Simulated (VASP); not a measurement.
# CaMg in VASP: notebook

Runs on CaMg. Level: PBEsol. Tasks: single point.

Everything below comes from runs of VASP 6.6.1. Logs are shortened: lines on timing, memory, paths and dates and some standing lists are left out, and cuts for length are marked.

## (1) The cell of the first run

Symmetry: Pmma, No. 51, orthorhombic system. Conventional cell: a = 5.663 Å, b = 3.890 Å, c = 5.684 Å, α = 90.00°, β = 90.00°, γ = 90.00°. Ca (site symmetry mm2) has 8 Mg at 3.43 to 3.46 Å and 6 Ca at 3.89 to 4.05 Å within 4.5 Å. Mg (site symmetry mm2) has 8 Ca at 3.43 to 3.46 Å and 6 Mg at 3.89 to 4.07 Å within 4.5 Å.

## (2) Single point, PBEsol

File INCAR:

```
SYSTEM = CaMg
PREC     = Accurate       ! precision mode
ENCUT    = 520            ! plane-wave cutoff, eV
EDIFF    = 1E-6           ! SCF threshold, eV
ISMEAR   = 1              ! smearing method
SIGMA    = 0.1            ! smearing width, eV
LREAL    = .False.        ! projectors in reciprocal space
LASPH    = .True.         ! aspherical terms in the spheres
NELM     = 60             ! most SCF steps
ALGO     = Normal         ! electronic algorithm
ISIF     = 2              ! what is computed and relaxed
LWAVE    = .False.        ! write WAVECAR
LCHARG   = .False.        ! write CHGCAR
GGA      = PS             ! functional
NBANDS   = 20             ! bands
```

File KPOINTS:

```
regular mesh
0
Gamma
  4 6 4
  0 0 0
```

File POSCAR:

```
CaMg
1.0
    5.6625780000      0.0000000000      0.0000000000
    0.0000000000      3.8897130000      0.0000000000
    0.0000000000      0.0000000000      5.6842030000
Ca Mg
2 2
Direct
    0.7500000000      0.5000000000      0.7454300000
    0.2500000000      0.5000000000      0.2545700000
    0.7500000000      0.0000000000      0.2422880000
    0.2500000000      0.0000000000      0.7577120000
```

Potentials or basis: VASP PAW PBE potentials, release 64 (Ca_sv, Mg).

Command:

```sh
$ cat potpaw_PBE.64/Ca_sv/POTCAR potpaw_PBE.64/Mg/POTCAR > POTCAR
$ mpirun -np 1 vasp_std > vasp.out
```

OUTCAR:

```text
SYSTEM = CaMg
   PREC = Accurate
   ENCUT = 520
   EDIFF = 1E-6
   ISMEAR = 1
   LREAL = .False.
   LASPH = .True.
   NELM = 60
   ISIF = 2
   GGA = PS

 ion  position               nearest neighbor table
   1  0.750  0.500  0.745-
   2  0.250  0.500  0.255-
   3  0.750  0.000  0.242-
   4  0.250  0.000  0.758-

  LATTYP: Found a simple orthorhombic cell.
 ALAT       =     3.8897130000
 B/A-ratio  =     1.4557829845
 C/A-ratio  =     1.4613425206

  Lattice vectors:

 A1 = (   0.0000000000,  -3.8897130000,   0.0000000000)
 A2 = (   5.6625780000,   0.0000000000,   0.0000000000)
 A3 = (   0.0000000000,   0.0000000000,   5.6842030000)

Analysis of symmetry for initial positions (statically):
=====================================================================
 Subroutine PRICEL returns:
 Original cell was already a primitive cell.

 Routine SETGRP: Setting up the symmetry group for a
 simple orthorhombic supercell.

 Subroutine GETGRP returns: Found  8 space group operations
 (whereof  4 operations were pure point group operations)
 out of a pool of  8 trial point group operations.

The static configuration has the point symmetry C_2h.
 The point group associated with its full space group is D_2h.

Analysis of symmetry for dynamics (positions and initial velocities):
=====================================================================
 Subroutine PRICEL returns:
 Original cell was already a primitive cell.

 Routine SETGRP: Setting up the symmetry group for a
 simple orthorhombic supercell.

 Subroutine GETGRP returns: Found  8 space group operations
 (whereof  4 operations were pure point group operations)
 out of a pool of  8 trial point group operations.

The dynamic configuration has the point symmetry C_2h.
 The point group associated with its full space group is D_2h.

 Subroutine INISYM returns: Found  8 space group operations
 (whereof  4 operations are pure point group operations),
 and found     1 'primitive' translations

----------------------------------------------------------------------------------------

                                     Primitive cell

  volume of cell :     125.1991

  direct lattice vectors                    reciprocal lattice vectors
     5.662578000  0.000000000  0.000000000     0.176598009  0.000000000  0.000000000
     0.000000000  3.889713000  0.000000000     0.000000000  0.257088376  0.000000000
     0.000000000  0.000000000  5.684203000     0.000000000  0.000000000  0.175926159

  length of vectors
     5.662578000  3.889713000  5.684203000     0.176598009  0.257088376  0.175926159

  position of ions in fractional coordinates (direct lattice)
     0.750000000  0.500000000  0.745430000
     0.250000000  0.500000000  0.254570000
     0.750000000  0.000000000  0.242288000
     0.250000000  0.000000000  0.757712000

  ion indices of the primitive-cell ions
   primitive index   ion index
                 1           1
                 2           2
                 3           3
                 4           4

----------------------------------------------------------------------------------------

 KPOINTS: regular mesh

Automatic generation of k-mesh.
 Grid dimensions read from file:
 generate k-points for:    4    6    4

 Generating k-lattice:

  Cartesian coordinates                     Fractional coordinates (reciprocal lattice)
     0.044149502  0.000000000  0.000000000     0.250000000  0.000000000  0.000000000
     0.000000000  0.042848063  0.000000000     0.000000000  0.166666667  0.000000000
     0.000000000  0.000000000  0.043981540     0.000000000  0.000000000  0.250000000

  Length of vectors
     0.044149502  0.042848063  0.043981540

  Shift w.r.t. Gamma in fractional coordinates (k-lattice)
     0.000000000  0.000000000  0.000000000

 Subroutine IBZKPT returns following result:
 ===========================================

 Found     36 irreducible k-points:

 Following reciprocal coordinates:
            Coordinates               Weight
  0.000000  0.000000  0.000000      1.000000
  0.250000  0.000000  0.000000      2.000000
  0.500000  0.000000  0.000000      1.000000
  0.000000  0.166667  0.000000      2.000000
  0.250000  0.166667  0.000000      4.000000
  0.500000  0.166667  0.000000      2.000000
[... 16 lines left out ...]
  0.250000  0.500000  0.250000      4.000000
  0.500000  0.500000  0.250000      2.000000
 [... further k-points ...]
   k-points           NKPTS =     36   k-points in BZ     NKDIM =     36   number of bands    NBANDS=     20
   number of dos      NEDOS =    301   number of ions     NIONS =      4
   total plane-waves  NPLWV =  52920
   dimension x,y,z NGX =    42 NGY =   30 NGZ =   42
   dimension x,y,z NGXF=    84 NGYF=   60 NGZF=   84
   ions per type =               2   2
   NGX,Y,Z   is equivalent  to a cutoff of  12.33, 12.82, 12.28 a.u.
   NGXF,Y,Z  is equivalent  to a cutoff of  24.66, 25.64, 24.57 a.u.
 SYSTEM =  CaMg
   PREC   = accura    normal or accurate (medium, high low for compatibility)
   ISTART =      0    job   : 0-new  1-cont  2-samecut
   ICHARG =      2    charge: 1-file 2-atom 10-const
   ISPIN  =      1    spin polarized calculation?
   LNONCOLLINEAR =      F non collinear calculations
   LSORBIT =      F    spin-orbit coupling
   LASPH  =      T    aspherical Exc in radial PAW
   ENCUT  =  520.0 eV  38.22 Ry    6.18 a.u.  10.53  7.23 10.57*2*pi/ulx,y,z
   NELM   =     60;   NELMIN=  2; NELMDL= -5     # of ELM steps
   EDIFF  = 0.1E-05   stopping-criterion for ELM
   LREAL  =      F    real-space projection
   EDIFFG = 0.1E-04   stopping-criterion for IOM
   NSW    =      0    number of steps for IOM
   IBRION =     -1    ionic relax: 0-MD 1-quasi-New 2-CG
   NFREE  =      0    steps in history (QN), initial steepest desc. (CG)
   ISIF   =      2    stress and relaxation
   ISYM   =      2    0-nonsym 1-usesym 2-fastsym
   POTIM  = 0.5000    time-step for ionic-motion
   TEBEG  =    0.0;   TEEND  =   0.0 temperature during run
   PSTRESS=    0.0 pullay stress
   NELECT =      24.0000    total number of electrons
   NUPDOWN=      -1.0000    fix difference up-down
   EMIN   =  10.00;   EMAX   =-10.00  energy-range for DOS
   EFERMI =   0.00;   METHOD = LEGACY
   ISMEAR =     1;   SIGMA  =   0.10  broadening in eV -4-tet -1-fermi 0-gaus
[... 16 lines left out ...]
 Methfessel and Paxton  Order N= 1 SIGMA  =   0.10
  energy-cutoff  :      520.00
  volume of cell :      125.20
 maximum number of plane-waves:      3392
   NGX = 21   NGY = 15   NGZ = 21

 number of electron      24.0000001 magnetization

 Free energy of the ion-electron system (eV)
  ---------------------------------------------------
  ext. energy  EPLUGINS =         0.00000000
  ---------------------------------------------------
  free energy    TOTEN  =        -8.02595244 eV

  energy without entropy =       -8.02567413  energy(sigma->0) =       -8.02585967

 E-fermi :   2.0838     XC(G=0):  -8.2219

 val. band max:        2.0630769341   @ k =   0.0000   0.3333   0.5000
 cond. band min:       2.1038992758   @ k =   0.2500   0.3333   0.0000
 fundamental gap:      0.0408223417
 Fermi energy:         2.0837869692

 k-point     1 :       0.0000    0.0000    0.0000
  band No.  band energies     occupation
      1     -39.2357      2.00000
      2     -39.2288      2.00000
      3     -20.3494      2.00000
      4     -20.3491      2.00000
      5     -20.2939      2.00000
      6     -20.2934      2.00000
[... 12 lines left out ...]
     19       5.9290      0.00000
     20       5.9468      0.00000

 k-point     2 :       0.2500    0.0000    0.0000
  band No.  band energies     occupation
      1     -39.2347      2.00000
      2     -39.2298      2.00000
      3     -20.3422      2.00000
      4     -20.3411      2.00000
      5     -20.3027      2.00000
      6     -20.3014      2.00000
[... 12 lines left out ...]
     19       5.3956      0.00000
     20       5.8148      0.00000

 k-point     3 :       0.5000    0.0000    0.0000
  band No.  band energies     occupation
      1     -39.2322      2.00000
      2     -39.2322      2.00000
      3     -20.3255      2.00000
      4     -20.3255      2.00000
      5     -20.3190      2.00000
      6     -20.3190      2.00000
[... 12 lines left out ...]
     19       5.4932      0.00000
     20       5.4932      0.00000

 k-point     4 :       0.0000    0.1667    0.0000
  band No.  band energies     occupation
      1     -39.2344      2.00000
      2     -39.2275      2.00000
      3     -20.3469      2.00000
      4     -20.3466      2.00000
      5     -20.3108      2.00000
      6     -20.2990      2.00000
[... 12 lines left out ...]
     19       5.0940      0.00000
     20       5.8885      0.00000

 k-point     5 :       0.2500    0.1667    0.0000
  band No.  band energies     occupation
      1     -39.2334      2.00000
      2     -39.2285      2.00000
      3     -20.3397      2.00000
      4     -20.3387      2.00000
      5     -20.3091      2.00000
      6     -20.3007      2.00000
[... 12 lines left out ...]
     19       5.0750      0.00000
     20       5.2969      0.00000

 k-point     6 :       0.5000    0.1667    0.0000
  band No.  band energies     occupation
      1     -39.2310      2.00000
      2     -39.2310      2.00000
      3     -20.3233      2.00000
      4     -20.3233      2.00000
      5     -20.3168      2.00000
      6     -20.3168      2.00000
[... 12 lines left out ...]
     19       5.0016      0.00000
     20       5.0016      0.00000

 k-point     7 :       0.0000    0.3333    0.0000
  band No.  band energies     occupation
      1     -39.2318      2.00000
      2     -39.2250      2.00000
      3     -20.3536      2.00000
      4     -20.3419      2.00000
      5     -20.3416      2.00000
      6     -20.3392      2.00000
[... 12 lines left out ...]
     19       4.8260      0.00000
     20       4.8525      0.00000
[... 277 lines left out ...]
 k-point    20 :       0.2500    0.3333    0.2500
  band No.  band energies     occupation
      1     -39.2301      2.00000
      2     -39.2266      2.00000
      3     -20.3498      2.00000
      4     -20.3455      2.00000
      5     -20.3426      2.00000
      6     -20.3197      2.00000
[... 12 lines left out ...]
     19       4.7081      0.00000
     20       5.3114      0.00000

 k-point    21 :       0.5000    0.3333    0.2500
  band No.  band energies     occupation
      1     -39.2284      2.00000
      2     -39.2284      2.00000
      3     -20.3461      2.00000
      4     -20.3461      2.00000
      5     -20.3394      2.00000
      6     -20.3394      2.00000
[... 12 lines left out ...]
     19       4.9383      0.00000
     20       4.9383      0.00000

 k-point    22 :       0.0000    0.5000    0.2500
  band No.  band energies     occupation
      1     -39.2295      2.00000
      2     -39.2247      2.00000
      3     -20.3724      2.00000
      4     -20.3613      2.00000
      5     -20.3319      2.00000
      6     -20.3318      2.00000
[... 12 lines left out ...]
     19       4.5193      0.00000
     20       4.9890      0.00000

 k-point    23 :       0.2500    0.5000    0.2500
  band No.  band energies     occupation
      1     -39.2288      2.00000
      2     -39.2254      2.00000
      3     -20.3707      2.00000
      4     -20.3628      2.00000
      5     -20.3429      2.00000
      6     -20.3174      2.00000
[... 12 lines left out ...]
     19       4.8344      0.00000
     20       5.3772      0.00000

 k-point    24 :       0.5000    0.5000    0.2500
  band No.  band energies     occupation
      1     -39.2271      2.00000
      2     -39.2271      2.00000
      3     -20.3666      2.00000
      4     -20.3666      2.00000
      5     -20.3368      2.00000
      6     -20.3368      2.00000
[... 12 lines left out ...]
     19       4.8974      0.00000
     20       4.8974      0.00000

 [... further k-points ...]

------------------------ aborting loop because EDIFF is reached ----------------------------------------

  FORCE on cell =-STRESS in cart. coord.  units (eV):
  Direction    XX          YY          ZZ          XY          YZ          ZX
  --------------------------------------------------------------------------------------
  -------------------------------------------------------------------------------------
  Total       -0.5886811     -0.7020987     -0.7667129      0.0000000      0.0000000      0.0000000
  in kB       -7.5333709     -8.9847794     -9.8116497      0.0000000      0.0000000      0.0000000
  external PRESSURE =      -8.7766000 kB  Pullay stress =       0.0000000 kB

 VOLUME and BASIS-vectors are now :
 -----------------------------------------------------------------------------
  energy-cutoff  :      520.00
  volume of cell :      125.20
      direct lattice vectors                 reciprocal lattice vectors
     5.662578000  0.000000000  0.000000000     0.176598009  0.000000000  0.000000000
     0.000000000  3.889713000  0.000000000     0.000000000  0.257088376  0.000000000
     0.000000000  0.000000000  5.684203000     0.000000000  0.000000000  0.175926159

 POSITION                                       TOTAL-FORCE (eV/Angst)
 -----------------------------------------------------------------------------------
      4.24693      1.94486      4.23718        -0.000000     -0.000000     -0.005011
      1.41564      1.94486      1.44703        -0.000000      0.000000      0.005011
      4.24693      0.00000      1.37721         0.000000     -0.000000      0.016568
      1.41564      0.00000      4.30699        -0.000000     -0.000000     -0.016568
 -----------------------------------------------------------------------------------
    total drift:                                0.000000      0.000000      0.000000

  FREE ENERGIE OF THE ION-ELECTRON SYSTEM (eV)
  ---------------------------------------------------
  free  energy   TOTEN  =        -8.0259524433 eV

  energy  without entropy=       -8.0256741323  energy(sigma->0) =       -8.02585967
```

Run time: 44 s. Hardware: 1 thread of Intel Xeon Platinum 8559C (Emerald Rapids), shared host; peak memory 0.26 GiB.

Results:

- Free energy: -8.0260 eV
- Pressure: -0.9 GPa
- Largest force: 0.017 eV/Å
- Band gap on the k mesh: zero (band 12 reaches 2.39 eV, above the bottom of band 13 at 1.79 eV)

Forces in eV/Å, atoms in the order of the input:
```
Ca   0.000  0.000 -0.005
Ca   0.000  0.000  0.005
Mg   0.000  0.000  0.017
Mg   0.000  0.000 -0.017
```

Stress tensor (GPa, compression positive):
```
-0.75  0.00  0.00
 0.00 -0.90  0.00
 0.00  0.00 -0.98
```

Caveat: the PAW data sets were made with another functional, which shifts forces and pressure a little.

## (3) Single point, PBEsol

File INCAR:

```
PREC     = Accurate       # precision mode
ENCUT    = 520            # plane-wave cutoff, eV
EDIFF    = 1E-6           # SCF threshold, eV
ISMEAR   = 1              # smearing method
SIGMA    = 0.1            # smearing width, eV
LREAL    = F              # projectors in reciprocal space
LASPH    = T              # aspherical terms in the spheres
NELM     = 60             # most SCF steps
ALGO     = Normal         # electronic algorithm
ISIF     = 2              # what is computed and relaxed
LWAVE    = F              # write WAVECAR
LCHARG   = F              # write CHGCAR
GGA      = PS             # functional
NBANDS   = 20             # bands
```

File KPOINTS:

```
Automatic mesh
0
Gamma
  4 6 4
```

POSCAR: that of step 2 with these lines changed.

```diff
@@ -10,3 +10,3 @@
     0.2500000000      0.5000000000      0.2545700000
-    0.7500000000      0.0000000000      0.2422880000
+    0.7500000000     -0.0051417675      0.2422880000
     0.2500000000      0.0000000000      0.7577120000
```

Potentials or basis: VASP PAW PBE potentials, release 64 (Ca_sv, Mg).

Command:

```sh
$ cat potpaw_PBE.64/Ca_sv/POTCAR potpaw_PBE.64/Mg/POTCAR > POTCAR
$ mpirun -np 1 vasp_std > vasp.out
```

It took 48 s on 1 thread of Intel Xeon Platinum 8559C (Emerald Rapids), shared host; peak memory 0.27 GiB.

It converged, with:

* Free energy: -8.0255 eV
* Pressure: -0.9 GPa
* Largest force: 0.049 eV/Å
* Band gap on the k mesh: zero (band 12 reaches 2.39 eV, above the bottom of band 13 at 1.79 eV)

Forces in eV/Å, atoms in the order of the input:
```
Ca   0.000 -0.021 -0.005
Ca   0.000 -0.021  0.005
Mg   0.000  0.046  0.017
Mg   0.000 -0.005 -0.017
```

Stress tensor (GPa, compression positive):
```
-0.75  0.00  0.00
 0.00 -0.90  0.00
 0.00  0.00 -0.98
```

Levels at points of the mesh, in eV from the Fermi level:
| k point | band 9 | band 10 | band 11 | band 12 | band 13 | band 14 | band 15 | band 16 |
| --- | --- | --- | --- | --- | --- | --- | --- | --- |
| (0.00, 0.00, 0.00) | -5.11 | -1.92 | -0.39 | -0.36 | 0.24 | 1.00 | 1.06 | 2.99 |
| (0.50, 0.00, 0.00) | -3.90 | -3.90 | 0.15 | 0.15 | 0.15 | 0.15 | 2.13 | 2.13 |
| (0.00, 0.50, 0.00) | -2.79 | -2.35 | -0.28 | -0.27 | -0.27 | 1.41 | 1.83 | 2.21 |
| (0.50, 0.50, 0.00) | -2.02 | -2.02 | -1.16 | -1.16 | 0.63 | 0.63 | 2.05 | 2.05 |
| (0.00, 0.00, 0.50) | -3.94 | -3.87 | 0.12 | 0.16 | 0.16 | 0.22 | 2.07 | 2.14 |
| (0.50, 0.00, 0.50) | -2.97 | -2.97 | -2.45 | -2.45 | 1.76 | 1.76 | 2.21 | 2.21 |
| (0.00, 0.50, 0.50) | -2.08 | -1.97 | -1.19 | -1.14 | 0.64 | 0.64 | 2.05 | 2.08 |
| (0.50, 0.50, 0.50) | -1.79 | -1.79 | -0.30 | -0.30 | -0.23 | -0.23 | 0.36 | 0.36 |

Caveat: the PAW data sets were made with another functional, which shifts forces and pressure a little.

## (4) Single point, PBEsol

File INCAR:

```
  PREC = Accurate
  ENCUT = 520
  EDIFF = 1E-6
  ISMEAR = 1
  SIGMA = 0.1
  LREAL = False
  LASPH = True
  NELM = 100
  ALGO = Normal
  ISIF = 2
  LWAVE = False
  LCHARG = False
  GGA = PS
  NBANDS = 20
```

File KPOINTS:

```
regular mesh
0
Gamma
  4 6 4
```

POSCAR: that of step 3 with these lines changed.

```diff
@@ -10,3 +10,3 @@
     0.2500000000      0.5000000000      0.2545700000
-    0.7500000000     -0.0051417675      0.2422880000
+    0.7500000000     -0.0025708838      0.2422880000
     0.2500000000      0.0000000000      0.7577120000
```

Command:

```sh
$ cat potpaw_PBE.64/Ca_sv/POTCAR potpaw_PBE.64/Mg/POTCAR > POTCAR
$ mpirun -np 1 vasp_std > vasp.out
```

It took 46 s on 1 thread of Intel Xeon Platinum 8559C (Emerald Rapids), shared host; peak memory 0.28 GiB.

The run converged. Its results:

```yaml
Free_energy: -8.0258 eV
Pressure: -0.9 GPa
Largest_force: 0.028 eV/Å
Band_gap_on_the_k_mesh: zero (band 12 reaches 2.39 eV, above the bottom of band 13 at 1.79 eV)
```

Forces on the atoms (eV/Å):
```
Ca   0.000 -0.010 -0.005
Ca   0.000 -0.011  0.005
Mg   0.000  0.023  0.017
Mg   0.000 -0.002 -0.017
```

Stress tensor (GPa, compression positive):
```
-0.75  0.00  0.00
 0.00 -0.90  0.00
 0.00  0.00 -0.98
```

Levels at points of the mesh, in eV from the Fermi level:
| k point | band 10 | band 11 | band 12 | band 13 | band 14 | band 15 |
| --- | --- | --- | --- | --- | --- | --- |
| (0.00, 0.00, 0.00) | -1.92 | -0.39 | -0.36 | 0.24 | 1.00 | 1.06 |
| (0.50, 0.00, 0.00) | -3.90 | 0.15 | 0.15 | 0.15 | 0.15 | 2.13 |
| (0.00, 0.50, 0.00) | -2.35 | -0.28 | -0.27 | -0.27 | 1.41 | 1.83 |
| (0.50, 0.50, 0.00) | -2.02 | -1.16 | -1.16 | 0.63 | 0.63 | 2.05 |
| (0.00, 0.00, 0.50) | -3.87 | 0.12 | 0.16 | 0.16 | 0.22 | 2.07 |
| (0.50, 0.00, 0.50) | -2.97 | -2.45 | -2.45 | 1.76 | 1.76 | 2.21 |
| (0.00, 0.50, 0.50) | -1.97 | -1.19 | -1.14 | 0.64 | 0.64 | 2.05 |
| (0.50, 0.50, 0.50) | -1.79 | -0.30 | -0.30 | -0.23 | -0.23 | 0.36 |

Caveat: the PAW data sets were made with another functional, which shifts forces and pressure a little.
